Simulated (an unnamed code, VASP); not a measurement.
# Cross-check of RbFeF4 between VASP and the unnamed code, part 2 of 2

Wanted: the spread between two codes on one cell, functional and k mesh. The cell is taken from a series of runs on this material, whose earlier steps may have relaxed, scaled, displaced or heated it; both programs get it as it stands.

VASP 6.6.1 and the unnamed code.

So far: The starting structure; the unnamed code: single point, B3LYP.

In doubt: where a d or f shell is part filled, a hybrid can land on a higher state (step 2), so the values of those runs are not to be relied on.

### 3. VASP: single point, B3LYP

Level of this step: B3LYP, spin-polarised from a ferromagnetic start; plane waves and PAW (Rb_sv, Fe, F) (VASP).

The same cell, functional (in two slightly different forms), mesh and smearing now go to VASP, with its own data sets.

Lines of VASP's logs that name or quote its potential files are left out.

The run reads the wave functions of an earlier VASP run, which isn't shown here.

INCAR reads:

```
SYSTEM = RbFeF4
PREC = Accurate
ENCUT = 520
EDIFF = 1E-06
NELM = 100
ISMEAR = -1
SIGMA = 0.02
LREAL = .FALSE.
ALGO = Normal
LHFCALC = .TRUE.
AEXX = 0.2
GGA = B3
AGGAX = 0.72
AGGAC = 0.81
ALDAC = 0.19
LASPH = .TRUE.
NBANDS = 69
ISPIN = 2
MAGMOM = 0 0 4.05 4.05 0.15 0.15 0.15 0.15 0.13 0.13 0.13 0.13
LMAXMIX = 4
PRECFOCK = Fast
LORBIT = 11
LWAVE = .FALSE.
LCHARG = .FALSE.
KPAR = 2
NCORE = 8
ISIF = 2
```

POSCAR reads:

```
RbFeF4
1.0
    7.7881295600      0.0000000000      0.0000000000
    0.0000000000      3.8940647800      0.0000000000
    0.0000000000      0.0000000000      6.3780843400
Rb Fe F
2 2 8
Direct
    0.0000000000      0.0000000000      0.0000000000
    0.5000000000      0.0000000000      0.0000000000
    0.2500000000      0.5000000000      0.5000000000
    0.7500000000      0.5000000000      0.5000000000
    0.0000000000      0.5000000000      0.5000000000
    0.5000000000      0.5000000000      0.5000000000
    0.2500000000      0.0000000000      0.5000000000
    0.7500000000      0.0000000000      0.5000000000
    0.2500000000      0.5000000000      0.2043385039
    0.7500000000      0.5000000000      0.2043385039
    0.2500000000      0.5000000000      0.7956614961
    0.7500000000      0.5000000000      0.7956614961
```

KPOINTS reads:

```
Automatic mesh
0
Gamma
2 4 3
0 0 0
```

Potentials, in the order of the species: Rb_sv, Fe and F (PBE family, release 64).

Launch:

```bash
$ mpirun -np 16 vasp_std
```

Numbers of over 12 decimals in the logs are rounded to 6 here.

Output:

```text
[banner, memory and clock lines left out]
running   16 mpi-ranks, on    1 nodes
 distrk:  each k-point on    8 cores,    2 groups
 distr:  one band on    8 cores,    1 groups

 POSCAR found type information on POSCAR RbFeF
 POSCAR found :  3 types and      12 ions
|                                                                             |
|               ----> ADVICE to this user running VASP <----                  |
|                                                                             |
|     You enforced a specific xc type in the INCAR file but a different       |
|     [... a line on the potential file left out ...]
|     I HOPE YOU KNOW WHAT YOU ARE DOING!                                     |
|                                                                             |

 LDA part: xc-table for (Slater(with rela. corr.)+VWN3), standard interpolation
 found WAVECAR, reading the header
 POSCAR, INCAR and KPOINTS ok, starting setup
 FFT: planning ... GRIDC
 FFT: planning ... GRID_SOFT
 FFT: planning ... GRID
 reading WAVECAR
 the WAVECAR file was read successfully
 initial charge from wavefunction
 entering main loop
       N       E                     dE             d eps       ncg     rms          rms(c)
DAV:   1    -0.825172007871E+02   -0.82517E+02   -0.12470E+00  3881   0.124E+01    0.663E+00
DAV:   2    -0.823386317522E+02    0.17857E+00   -0.88516E-01  4218   0.153E+01    0.879E+00
DAV:   3    -0.823785687131E+02   -0.39937E-01   -0.33121E-01  4760   0.357E+00    0.512E+00
DAV:   4    -0.823704792291E+02    0.80895E-02   -0.31865E-02  4425   0.203E+00    0.245E+00
DAV:   5    -0.823702471547E+02    0.23207E-03   -0.12049E-02  4844   0.978E-01    0.134E+00
DAV:   6    -0.823696658214E+02    0.58133E-03   -0.10631E-03  4939   0.476E-01    0.932E-01
DAV:   7    -0.823695362457E+02    0.12958E-03   -0.34330E-04  4752   0.118E-01    0.549E-01
DAV:   8    -0.823694942677E+02    0.41978E-04   -0.80119E-05  4259   0.805E-02    0.285E-01
DAV:   9    -0.823694745441E+02    0.19724E-04   -0.40146E-05  4568   0.658E-02    0.177E-01
DAV:  10    -0.823694682732E+02    0.62709E-05   -0.45153E-06  3843   0.232E-02    0.110E-01
DAV:  11    -0.823694656563E+02    0.26169E-05   -0.35064E-06  3560   0.114E-02    0.684E-02
DAV:  12    -0.823694647162E+02    0.94013E-06   -0.53361E-07  2560   0.619E-03
   1 F= -.82369465E+02 E0= -.82369465E+02  d E =-.485433E-12  mag=     9.9995
```

Parts of OUTCAR (step 3):

```text
ion  position               nearest neighbor table
   1  0.000  0.000  0.000-   9 3.05  10 3.05  11 3.05  12 3.05   9 3.05  10 3.05  11 3.05  12 3.05
                             7 3.74   8 3.74   5 3.74   7 3.74   8 3.74   5 3.74   5 3.74   5 3.74
   2  0.500  0.000  0.000-   9 3.05  10 3.05  11 3.05  12 3.05   9 3.05  10 3.05  11 3.05  12 3.05
                             7 3.74   8 3.74   6 3.74   7 3.74   8 3.74   6 3.74   6 3.74   6 3.74
   3  0.250  0.500  0.500-   9 1.89  11 1.89   7 1.95   5 1.95   6 1.95   7 1.95   1 4.21   1 4.21
                             2 4.21   1 4.21   2 4.21   2 4.21   1 4.21   2 4.21
   4  0.750  0.500  0.500-  10 1.89  12 1.89   8 1.95   5 1.95   6 1.95   8 1.95   1 4.21   1 4.21
                             2 4.21   1 4.21   2 4.21   2 4.21   1 4.21   2 4.21
   5  0.000  0.500  0.500-   3 1.95   4 1.95   1 3.74   1 3.74   1 3.74   1 3.74
   6  0.500  0.500  0.500-   3 1.95   4 1.95   2 3.74   2 3.74   2 3.74   2 3.74
   7  0.250  0.000  0.500-   3 1.95   3 1.95   1 3.74   1 3.74   2 3.74   2 3.74
   8  0.750  0.000  0.500-   4 1.95   4 1.95   1 3.74   1 3.74   2 3.74   2 3.74
   9  0.250  0.500  0.204-   3 1.89   2 3.05   1 3.05   1 3.05   2 3.05
  10  0.750  0.500  0.204-   4 1.89   2 3.05   1 3.05   1 3.05   2 3.05
  11  0.250  0.500  0.796-   3 1.89   2 3.05   1 3.05   1 3.05   2 3.05
  12  0.750  0.500  0.796-   4 1.89   2 3.05   1 3.05   1 3.05   2 3.05

  LATTYP: Found a simple orthorhombic cell.
 ALAT       =     3.8940647800
 B/A-ratio  =     1.6378988795
 C/A-ratio  =     2.0000000000

 Subroutine GETGRP returns: Found  8 space group operations
 (whereof  8 operations were pure point group operations)

The static configuration has the point symmetry D_2h.

 Found     12 irreducible k-points:

   k-points           NKPTS =     12   k-points in BZ     NKDIM =     24   number of bands    NBANDS=     69

   dimension x,y,z NGX =    60 NGY =   30 NGZ =   48
   dimension x,y,z NGXF=   120 NGYF=   60 NGZF=   96

   ENCUT  =  520.0 eV  38.22 Ry    6.18 a.u.  14.48  7.24 11.86*2*pi/ulx,y,z

   NELECT =      90.0000    total number of electrons

 k-points in reciprocal lattice and weights: Automatic mesh
   0.00000000  0.00000000  0.00000000       0.042
   0.50000000  0.00000000  0.00000000       0.042
   0.00000000  0.25000000  0.00000000       0.083
   0.50000000  0.25000000  0.00000000       0.083
   0.00000000  0.50000000  0.00000000       0.042
   0.50000000  0.50000000  0.00000000       0.042
   0.00000000  0.00000000  0.33333333       0.083
   0.50000000  0.00000000  0.33333333       0.083
   0.00000000  0.25000000  0.33333333       0.167
   0.50000000  0.25000000  0.33333333       0.167
   0.00000000  0.50000000  0.33333333       0.083
   0.50000000  0.50000000  0.33333333       0.083

  exchange ACFDT corr.  =         0.00000000  see jH, gK, PRB 81, 115126

 average (electrostatic) potential at core
       1 -33.9179       2 -33.9179       3 -47.6082       4 -47.6082       5 -73.1602
       6 -73.1602       7 -73.1602       8 -73.1602       9 -72.1924      10 -72.1924
      11 -72.1924      12 -72.1924

 E-fermi :  -2.0207

 spin component 1
 k-point     1 :       0.0000    0.0000    0.0000
  band No.  band energies     occupation
    ...
     46      -4.4425      1.00000
     47      -4.4425      1.00000
     48      -4.4069      1.00000
     49      -4.3395      1.00000
     50      -2.9478      1.00000
     51       4.8312      0.00000
     52       7.2931      0.00000
     53       7.4503      0.00000
     54       8.0798      0.00000
     55       8.1048      0.00000
    ...

 k-point     2 :       0.5000    0.0000    0.0000
  band No.  band energies     occupation
    ...
     46      -4.4248      1.00000
     47      -4.3991      1.00000
     48      -4.3991      1.00000
     49      -3.6400      1.00000
     50      -3.6400      1.00000
     51       5.8657      0.00000
     52       5.8657      0.00000
     53       7.8141      0.00000
     54       7.8141      0.00000
     55       8.7632      0.00000
    ...

 k-point     3 :       0.0000    0.2500    0.0000
  band No.  band energies     occupation
    ...
     46      -4.3990      1.00000
     47      -4.3906      1.00000
     48      -3.8531      1.00000
     49      -3.6400      1.00000
     50      -2.9704      1.00000
     51       5.8657      0.00000
     52       7.8141      0.00000
     53       8.0093      0.00000
     54       8.7632      0.00000
     55       8.8277      0.00000
    ...

 k-point     4 :       0.5000    0.2500    0.0000
  band No.  band energies     occupation
    ...
     46      -4.3723      1.00000
     47      -4.1673      1.00000
     48      -4.1673      1.00000
     49      -3.4984      1.00000
     50      -3.4984      1.00000
     51       6.6384      0.00000
     52       6.6384      0.00000
     53       8.9500      0.00000
     54       8.9500      0.00000
     55       9.0366      0.00000
    ...

 k-point     5 :       0.0000    0.5000    0.0000
  band No.  band energies     occupation
    ...
     46      -4.4069      1.00000
     47      -4.3394      1.00000
     48      -3.0726      1.00000
     49      -2.9478      1.00000
     50      -2.7828      1.00000
     51       7.4504      0.00000
     52       8.1048      0.00000
     53       8.2898      0.00000
     54       8.6807      0.00000
     55       8.7413      0.00000
    ...

 k-point     6 :       0.5000    0.5000    0.0000
  band No.  band energies     occupation
    ...
     46      -4.3905      1.00000
     47      -3.8531      1.00000
     48      -3.8531      1.00000
     49      -2.9704      1.00000
     50      -2.9704      1.00000
     51       8.0094      0.00000
     52       8.0094      0.00000
     53       8.8277      0.00000
     54       8.8277      0.00000
     55       8.8352      0.00000
    ...

  Total        2.6898317      2.6629255      3.6373771      0.0000000     -0.0000000      0.0000000
  in kB       22.2796872     22.0568252     30.1281391      0.0000000     -0.0000000      0.0000000
  external PRESSURE =      24.8215505 kB  Pullay stress =       0.0000000 kB

  energy-cutoff  :      520.00
  volume of cell :      193.43
      direct lattice vectors                 reciprocal lattice vectors
     7.788129560  0.000000000  0.000000000     0.128400535  0.000000000  0.000000000
     0.000000000  3.894064780  0.000000000     0.000000000  0.256801069  0.000000000
     0.000000000  0.000000000  6.378084340     0.000000000  0.000000000  0.156786889

 POSITION                                       TOTAL-FORCE (eV/Angst)
 -----------------------------------------------------------------------------------
      0.00000      0.00000      0.00000         0.000000     -0.000000      0.000000
      3.89406      0.00000      0.00000         0.000000     -0.000000      0.000000
      1.94703      1.94703      3.18904         0.000000     -0.000000     -0.000000
      5.84110      1.94703      3.18904         0.000000     -0.000000     -0.000000
      0.00000      1.94703      3.18904         0.000000      0.000000      0.000000
      3.89406      1.94703      3.18904         0.000000      0.000000     -0.000000
      1.94703      0.00000      3.18904         0.000000     -0.000000      0.000000
      5.84110      0.00000      3.18904         0.000000     -0.000000      0.000000
      1.94703      1.94703      1.30329         0.000000      0.000000     -0.112590
      5.84110      1.94703      1.30329         0.000000     -0.000000     -0.112590
      1.94703      1.94703      5.07480         0.000000      0.000000      0.112590
      5.84110      1.94703      5.07480         0.000000      0.000000      0.112590
 -----------------------------------------------------------------------------------
    total drift:                               -0.000001      0.000001     -0.000002

  FREE ENERGIE OF THE ION-ELECTRON SYSTEM (eV)
  ---------------------------------------------------
  free  energy   TOTEN  =       -82.3694647162 eV

  energy  without entropy=      -82.3694647162  energy(sigma->0) =      -82.36946472

 total charge
# of ion       s       p       d       tot
------------------------------------------
    1        1.935   5.438   0.010   7.383
    2        1.935   5.438   0.010   7.383
    3        0.349   0.548   5.704   6.602
    4        0.349   0.548   5.704   6.602
    5        1.734   4.410   0.000   6.144
    6        1.734   4.410   0.000   6.144
    7        1.734   4.410   0.000   6.144
    8        1.734   4.410   0.000   6.144
    9        1.736   4.377   0.000   6.114
   10        1.736   4.377   0.000   6.114
   11        1.736   4.377   0.000   6.114
   12        1.736   4.377   0.000   6.114
--------------------------------------------------
tot         18.452  47.123  11.428  77.003

 magnetization (x)
# of ion       s       p       d       tot
------------------------------------------
    1        0.000   0.001   0.000   0.001
    2        0.000   0.001   0.000   0.001
    3        0.012   0.017   4.299   4.328
    4        0.012   0.017   4.299   4.328
    5        0.009   0.143   0.000   0.152
    6        0.009   0.143   0.000   0.152
    7        0.009   0.143   0.000   0.152
    8        0.009   0.143   0.000   0.152
    9        0.004   0.129   0.000   0.133
   10        0.004   0.129   0.000   0.133
   11        0.004   0.129   0.000   0.133
   12        0.004   0.129   0.000   0.133
--------------------------------------------------
tot          0.075   1.124   8.599   9.797

[... 6 further parts left out ...]
```

The k-mesh is coarse for unscreened exact exchange, which converges slowly with it.

### 4. Differences

Known differences besides the potentials themselves: exact exchange at q = 0 is treated differently, which shows on coarse meshes; VASP keeps PBE cores, the unnamed code makes them for the functional; the data sets hold 106 valence electrons in the unnamed code (on its default PAW (the set named soft_2) files) and 90 in VASP; the cutoff is 420 eV in the unnamed code and 520 eV in VASP; VASP's log shows a relativistic correction to its local exchange, the unnamed code's none; VASP takes a coarser grid for exact exchange (PRECFOCK = Fast); site moments are counted in spheres of each program's own size. Total energies have different zeros and are not compared.

Both answers:

```csv
quantity,unnamed code,VASP,difference
gap on the k mesh (eV),3.443,3.342,+0.101
total moment (μB),10.00,10.00,0.00
moment on Fe4 (μB),4.05,4.33,-0.28
moment on Fe3 (μB),4.05,4.33,-0.28
moment on F6 (μB),0.15,0.15,0.00
moment on F5 (μB),0.15,0.15,0.00
moment on F7 (μB),0.15,0.15,0.00
moment on F8 (μB),0.15,0.15,0.00
moment on F10 (μB),0.13,0.13,0.00
moment on F9 (μB),0.13,0.13,0.00
```

A gap on the mesh is an upper bound, since the band edges may lie between its points.

### 5. What came out

```yaml
difference_in_gap_on_the_k_mesh_single_point_b3lyp: 0.10 eV
```

In words: The difference in gap on the k mesh is 0.10 eV (single point, B3LYP), beyond the 0.08 eV picked in this series as the mark of a large difference. The data sets hold unlike numbers of valence electrons (106 in the unnamed code and 90 in VASP), so part of the differences may come from the potentials. What causes the difference of the single point, B3LYP pair stays open here. Such differences can come from data sets, numerical settings and the points named under the comparisons, not from the functional's error against experiment.

[Lines on the potential files, build, host, timing and source positions are cut from VASP's logs without a mark.]

[Logs are printed without paths, hosts, clocks, repeated set-up lines and the standing remarks that a program may print on its own settings, such as how far it seeks lower states.]

[Hosts, paths, dates, database ids (printed as entryN), source tags and the programs' standing remarks are cut or masked in the printed files.]

[VASP runs that did not converge can be left out without a line of their own.]
